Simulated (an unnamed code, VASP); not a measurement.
# Cross-check of Mg3Sb2 between VASP and the unnamed code

One calculation is typed for both programs; each brings its own data sets. How far apart do they land? The cell is taken from a series of runs on this material, whose earlier steps may have relaxed, scaled, displaced or heated it; both programs get it as it stands.

Method: plane waves, with VASP 6.6.1 beside it; PBE with D3(BJ), in the unnamed code.

### Step 1. The starting structure

It takes space group P-3m1 (No. 164, trigonal). The conventional cell has a = 4.520 Å, b = 4.520 Å, c = 7.142 Å, α = 90.00°, β = 90.00°, γ = 120.00°. Nearest to Mg lie 4 Sb at 2.81 to 2.92 Å. Nearest to Mg lie 6 Sb at 3.06 Å. Sb has 7 Mg at 2.81 to 3.06 Å nearest. Farther neighbours are not listed.

### Step 2. VASP: relaxation of cell and atoms, PBE with D3(BJ)

The relaxed volume is the usual yardstick between codes: in a stiff, nearly cubic crystal its relative difference is about their pressure difference at one cell divided by the bulk modulus.

Lines of VASP's logs that name or quote its potential files are left out.

Input file INCAR:

```
SYSTEM = Mg3Sb2
PREC = Accurate
ENCUT = 600
EDIFF = 1E-07
NELM = 120
ISMEAR = 0
SIGMA = 0.01
LREAL = .FALSE.
ALGO = Normal
GGA = PE
IVDW = 12
NBANDS = 14
LORBIT = 11
LWAVE = .FALSE.
LCHARG = .FALSE.
ISIF = 3
IBRION = 2
NSW = 80
EDIFFG = -0.005
LASPH = .TRUE.
GGA_COMPAT = .FALSE.
NELMIN = 4
EFERMI = MIDGAP
KPAR = 2
```

Input file POSCAR:

```
Mg3Sb2
1.0
    4.5195420000      0.0000000000      0.0000000000
   -2.2597710000      3.9140390000      0.0000000000
    0.0000000000      0.0000000000      7.1420480000
Mg Sb
3 2
Direct
    0.3333332908      0.6666665815      0.6314237877
    0.6666667092      0.3333334185      0.3685760723
    0.0000000000      0.0000000000      0.0000000000
    0.3333332908      0.6666665815      0.2231796818
    0.6666667092      0.3333334185      0.7768201782
```

Input file KPOINTS:

```
Automatic mesh
0
Gamma
10 10 6
0 0 0
```

PAW data sets: Mg and Sb (PBE family, release 64).

Launch:

```sh
mpirun -np 2 vasp_std
```

Numbers of over 12 decimals in the logs are rounded to 6 here.

The log of the run:

```text
[banner, memory and clock lines left out]
running    2 mpi-ranks, on    1 nodes
 distrk:  each k-point on    1 cores,    2 groups
 distr:  one band on    1 cores,    1 groups

 POSCAR found type information on POSCAR MgSb
 POSCAR found :  2 types and       5 ions
 LDA part: xc-table for (Slater+PW92), standard interpolation
 POSCAR, INCAR and KPOINTS ok, starting setup
 FFT: planning ... GRIDC
 FFT: planning ... GRID_SOFT
 FFT: planning ... GRID
 WAVECAR not read
 entering main loop
       N       E                     dE             d eps       ncg     rms          rms(c)
DAV:   1     0.512034319626E+02    0.51203E+02   -0.56559E+03  2016   0.976E+02
DAV:   2    -0.111188413222E+02   -0.62322E+02   -0.56867E+02  2496   0.133E+02
DAV:   3    -0.150907871241E+02   -0.39719E+01   -0.38445E+01  2748   0.348E+01
DAV:   4    -0.151530655025E+02   -0.62278E-01   -0.62254E-01  2346   0.476E+00
DAV:   5    -0.151539761657E+02   -0.91066E-03   -0.91063E-03  2720   0.700E-01    0.447E+00
DAV:   6    -0.146959379565E+02    0.45804E+00   -0.54165E-01  2316   0.319E+00    0.275E+00
DAV:   7    -0.145993003813E+02    0.96638E-01   -0.40432E-01  2544   0.284E+00    0.105E+00
DAV:   8    -0.145985200099E+02    0.78037E-03   -0.19823E-02  2262   0.809E-01    0.525E-02
DAV:   9    -0.145984761776E+02    0.43832E-04   -0.59927E-04  2550   0.171E-01    0.411E-02
DAV:  10    -0.145985232450E+02   -0.47067E-04   -0.82467E-05  2358   0.552E-02    0.140E-02
DAV:  11    -0.145985361509E+02   -0.12906E-04   -0.17718E-05  2286   0.240E-02    0.546E-03
DAV:  12    -0.145985370274E+02   -0.87649E-06   -0.24548E-06  2616   0.799E-03    0.245E-03
DAV:  13    -0.145985372027E+02   -0.17534E-06   -0.59777E-07  2196   0.418E-03    0.579E-04
DAV:  14    -0.145985372119E+02   -0.92000E-08   -0.10456E-08  1620   0.598E-04
   1 F= -.16407809E+02 E0= -.16407809E+02  d E =-.164078E+02
[...]
2 F= -.16407857E+02 E0= -.16407857E+02  d E =-.473531E-04
[...]
3 F= -.16407857E+02 E0= -.16407857E+02  d E =-.474013E-04
[...]
4 F= -.16407867E+02 E0= -.16407867E+02  d E =-.101720E-04
 trial-energy change:   -0.000010  1 .order   -0.000010   -0.000012   -0.000008
 step:   3.2000(harm=  3.2000)  dis= 0.00150  next Energy=   -16.407875 (dE=-0.185E-04)
 bond charge predicted
       N       E                     dE             d eps       ncg     rms          rms(c)
DAV:   1    -0.146004338385E+02    0.62170E-03   -0.65057E-04  2292   0.150E-01    0.789E-03
DAV:   2    -0.146004321474E+02    0.16911E-05   -0.31171E-05  2484   0.324E-02    0.454E-03
DAV:   3    -0.146004309904E+02    0.11570E-05   -0.34440E-06  2496   0.948E-03    0.128E-03
DAV:   4    -0.146004311064E+02   -0.11601E-06   -0.32438E-07  2250   0.328E-03    0.865E-04
DAV:   5    -0.146004311835E+02   -0.77140E-07   -0.23279E-08  1164   0.863E-04
   5 F= -.16407876E+02 E0= -.16407876E+02  d E =-.194694E-04
 curvature:  -1.78 expect dE=-0.407E-05 dE for cont linesearch -0.117E-07
 trial: gam= 0.22943 g(F)=  0.141E-05 g(S)=  0.880E-06 ort =-0.291E-06 (trialstep = 0.144E+01)
 search vector abs. value=  0.284E-05
 reached required accuracy - stopping structural energy minimisation
```

Parts of OUTCAR (step 2):

```text
ion  position               nearest neighbor table
   1  0.333  0.667  0.631-   5 2.81   5 2.81   5 2.81   4 2.92   2 3.21   2 3.21   2 3.21
   2  0.667  0.333  0.369-   4 2.81   4 2.81   4 2.81   5 2.92   1 3.21   1 3.21   1 3.21
   3  0.000  0.000  0.000-   4 3.06   4 3.06   4 3.06   5 3.06   5 3.06   5 3.06
   4  0.333  0.667  0.223-   2 2.81   2 2.81   2 2.81   1 2.92   3 3.06   3 3.06   3 3.06
   5  0.667  0.333  0.777-   1 2.81   1 2.81   1 2.81   2 2.92   3 3.06   3 3.06   3 3.06

  LATTYP: Found a hexagonal cell.
 ALAT       =     4.5195420000
 C/A-ratio  =     1.5802592387

 Subroutine GETGRP returns: Found 12 space group operations
 (whereof 12 operations were pure point group operations)

The static configuration has the point symmetry D_3d.

 Found     72 irreducible k-points:

   k-points           NKPTS =     72   k-points in BZ     NKDIM =     72   number of bands    NBANDS=     14

   dimension x,y,z NGX =    36 NGY =   36 NGZ =   60
   dimension x,y,z NGXF=    72 NGYF=   72 NGZF=  120

   ENCUT  =  600.0 eV  44.10 Ry    6.64 a.u.   9.03  9.03 14.26*2*pi/ulx,y,z

   NELECT =      16.0000    total number of electrons

 k-points in reciprocal lattice and weights: Automatic mesh
   0.00000000  0.00000000  0.00000000       0.002
   0.10000000  0.00000000  0.00000000       0.010
   0.20000000  0.00000000  0.00000000       0.010
   0.30000000  0.00000000  0.00000000       0.010
   0.40000000  0.00000000  0.00000000       0.010
   0.50000000  0.00000000  0.00000000       0.005
   0.10000000  0.10000000  0.00000000       0.010
   0.20000000  0.10000000  0.00000000       0.020
   0.30000000  0.10000000  0.00000000       0.020
[...]
0.40000000  0.20000000  0.50000000       0.010
   0.30000000  0.30000000  0.50000000       0.010

 Edisp (eV)   -1.80681

 average (electrostatic) potential at core
       1 -37.3702       2 -37.3702       3 -38.0038       4 -87.1971       5 -87.1971

 E-fermi :   4.8657

 k-point     1 :       0.0000    0.0000    0.0000
  band No.  band energies     occupation
    ...
      4       3.6372      2.00000
      5       3.6372      2.00000
      6       4.3754      2.00000
      7       4.3754      2.00000
      8       4.8032      2.00000
      9       6.0543      0.00000
     10       6.0607      0.00000
     11       7.8418      0.00000
     12       7.8418      0.00000
     13       8.5931      0.00000
    ...

 k-point     2 :       0.1000    0.0000    0.0000
  band No.  band energies     occupation
    ...
      4       2.9551      2.00000
      5       3.4241      2.00000
      6       3.7438      2.00000
      7       4.3875      2.00000
      8       4.7020      2.00000
      9       6.5641      0.00000
     10       6.6863      0.00000
     11       7.4566      0.00000
     12       7.9938      0.00000
     13       8.4648      0.00000
    ...

 k-point     3 :       0.2000    0.0000    0.0000
  band No.  band energies     occupation
    ...
      4       1.8285      2.00000
      5       2.7455      2.00000
      6       3.0332      2.00000
      7       4.2819      2.00000
      8       4.3513      2.00000
      9       6.2175      0.00000
     10       7.2016      0.00000
     11       7.7356      0.00000
     12       8.1225      0.00000
     13       8.4212      0.00000
    ...

 Edisp (eV)   -1.80745

  Total       0.00528     0.00528    -0.00594     0.00000     0.00000    -0.00000
  in kB       0.06695     0.06695    -0.07530     0.00000     0.00000    -0.00000
  external pressure =        0.02 kB  Pullay stress =        0.00 kB

  energy-cutoff  :      600.00
  volume of cell :      126.46
      direct lattice vectors                 reciprocal lattice vectors
     4.520290403 -0.000000000 -0.000000000     0.221224725  0.127724128  0.000000000
    -2.260145201  3.914687136  0.000000000     0.000000000  0.255448256  0.000000000
     0.000000000  0.000000000  7.146547377     0.000000000 -0.000000000  0.139927709

 POSITION                                       TOTAL-FORCE (eV/Angst)
 -----------------------------------------------------------------------------------
      0.00000      2.60979      4.51153        -0.000000      0.000000     -0.003646
      2.26015      1.30490      2.63502        -0.000000     -0.000000      0.003646
      0.00000      0.00000      0.00000        -0.000000      0.000000      0.000000
      0.00000      2.60979      1.59264        -0.000000      0.000000      0.001164
      2.26015      1.30490      5.55391         0.000000     -0.000000     -0.001164
 -----------------------------------------------------------------------------------
    total drift:                               -0.000000      0.000000      0.000156

  FREE ENERGIE OF THE ION-ELECTRON SYSTEM (eV)
  ---------------------------------------------------
  free  energy   TOTEN  =       -16.4078763671 eV

  energy  without entropy=      -16.4078763671  energy(sigma->0) =      -16.40787637

 reached required accuracy - stopping structural energy minimisation

 total charge
# of ion       s       p       d       tot
------------------------------------------
    1        0.186   0.139   0.024   0.349
    2        0.186   0.139   0.024   0.349
    3        0.153   0.106   0.021   0.280
    4        1.120   1.431   0.013   2.564
    5        1.120   1.431   0.013   2.564
--------------------------------------------------
tot          2.764   3.245   0.096   6.105

[... 3 further parts left out ...]
```

CONTCAR:

```
Mg3Sb2
   1.00000000000000
     4.5202904029423960   -0.0000000000000000   -0.0000000000000000
    -2.2601452014711980    3.9146871363642699    0.0000000000000000
     0.0000000000000000    0.0000000000000000    7.1465473774591288
  Mg              Sb
     3     2
Direct
     0.3333332907999988    0.6666665815000030    0.6312876895629821
     0.6666667092000012    0.3333334184999970    0.3687121704370206
     0.0000000000000000    0.0000000000000000    0.0000000000000000
     0.3333332907999988    0.6666665815000030    0.2228539427061092
     0.6666667092000012    0.3333334184999970    0.7771459172938864
```

[end of part 1 of 2]

[Lines on the potential files, build, host, timing and source positions are cut from VASP's logs without a mark.]

[Logs are printed without paths, hosts, clocks, repeated set-up lines and the standing remarks that a program may print on its own settings, such as how far it seeks lower states.]

[Hosts, paths, dates, database ids (printed as entryN), source tags and the programs' standing remarks are cut or masked in the printed files.]

[VASP runs that did not converge can be left out without a line of their own.]
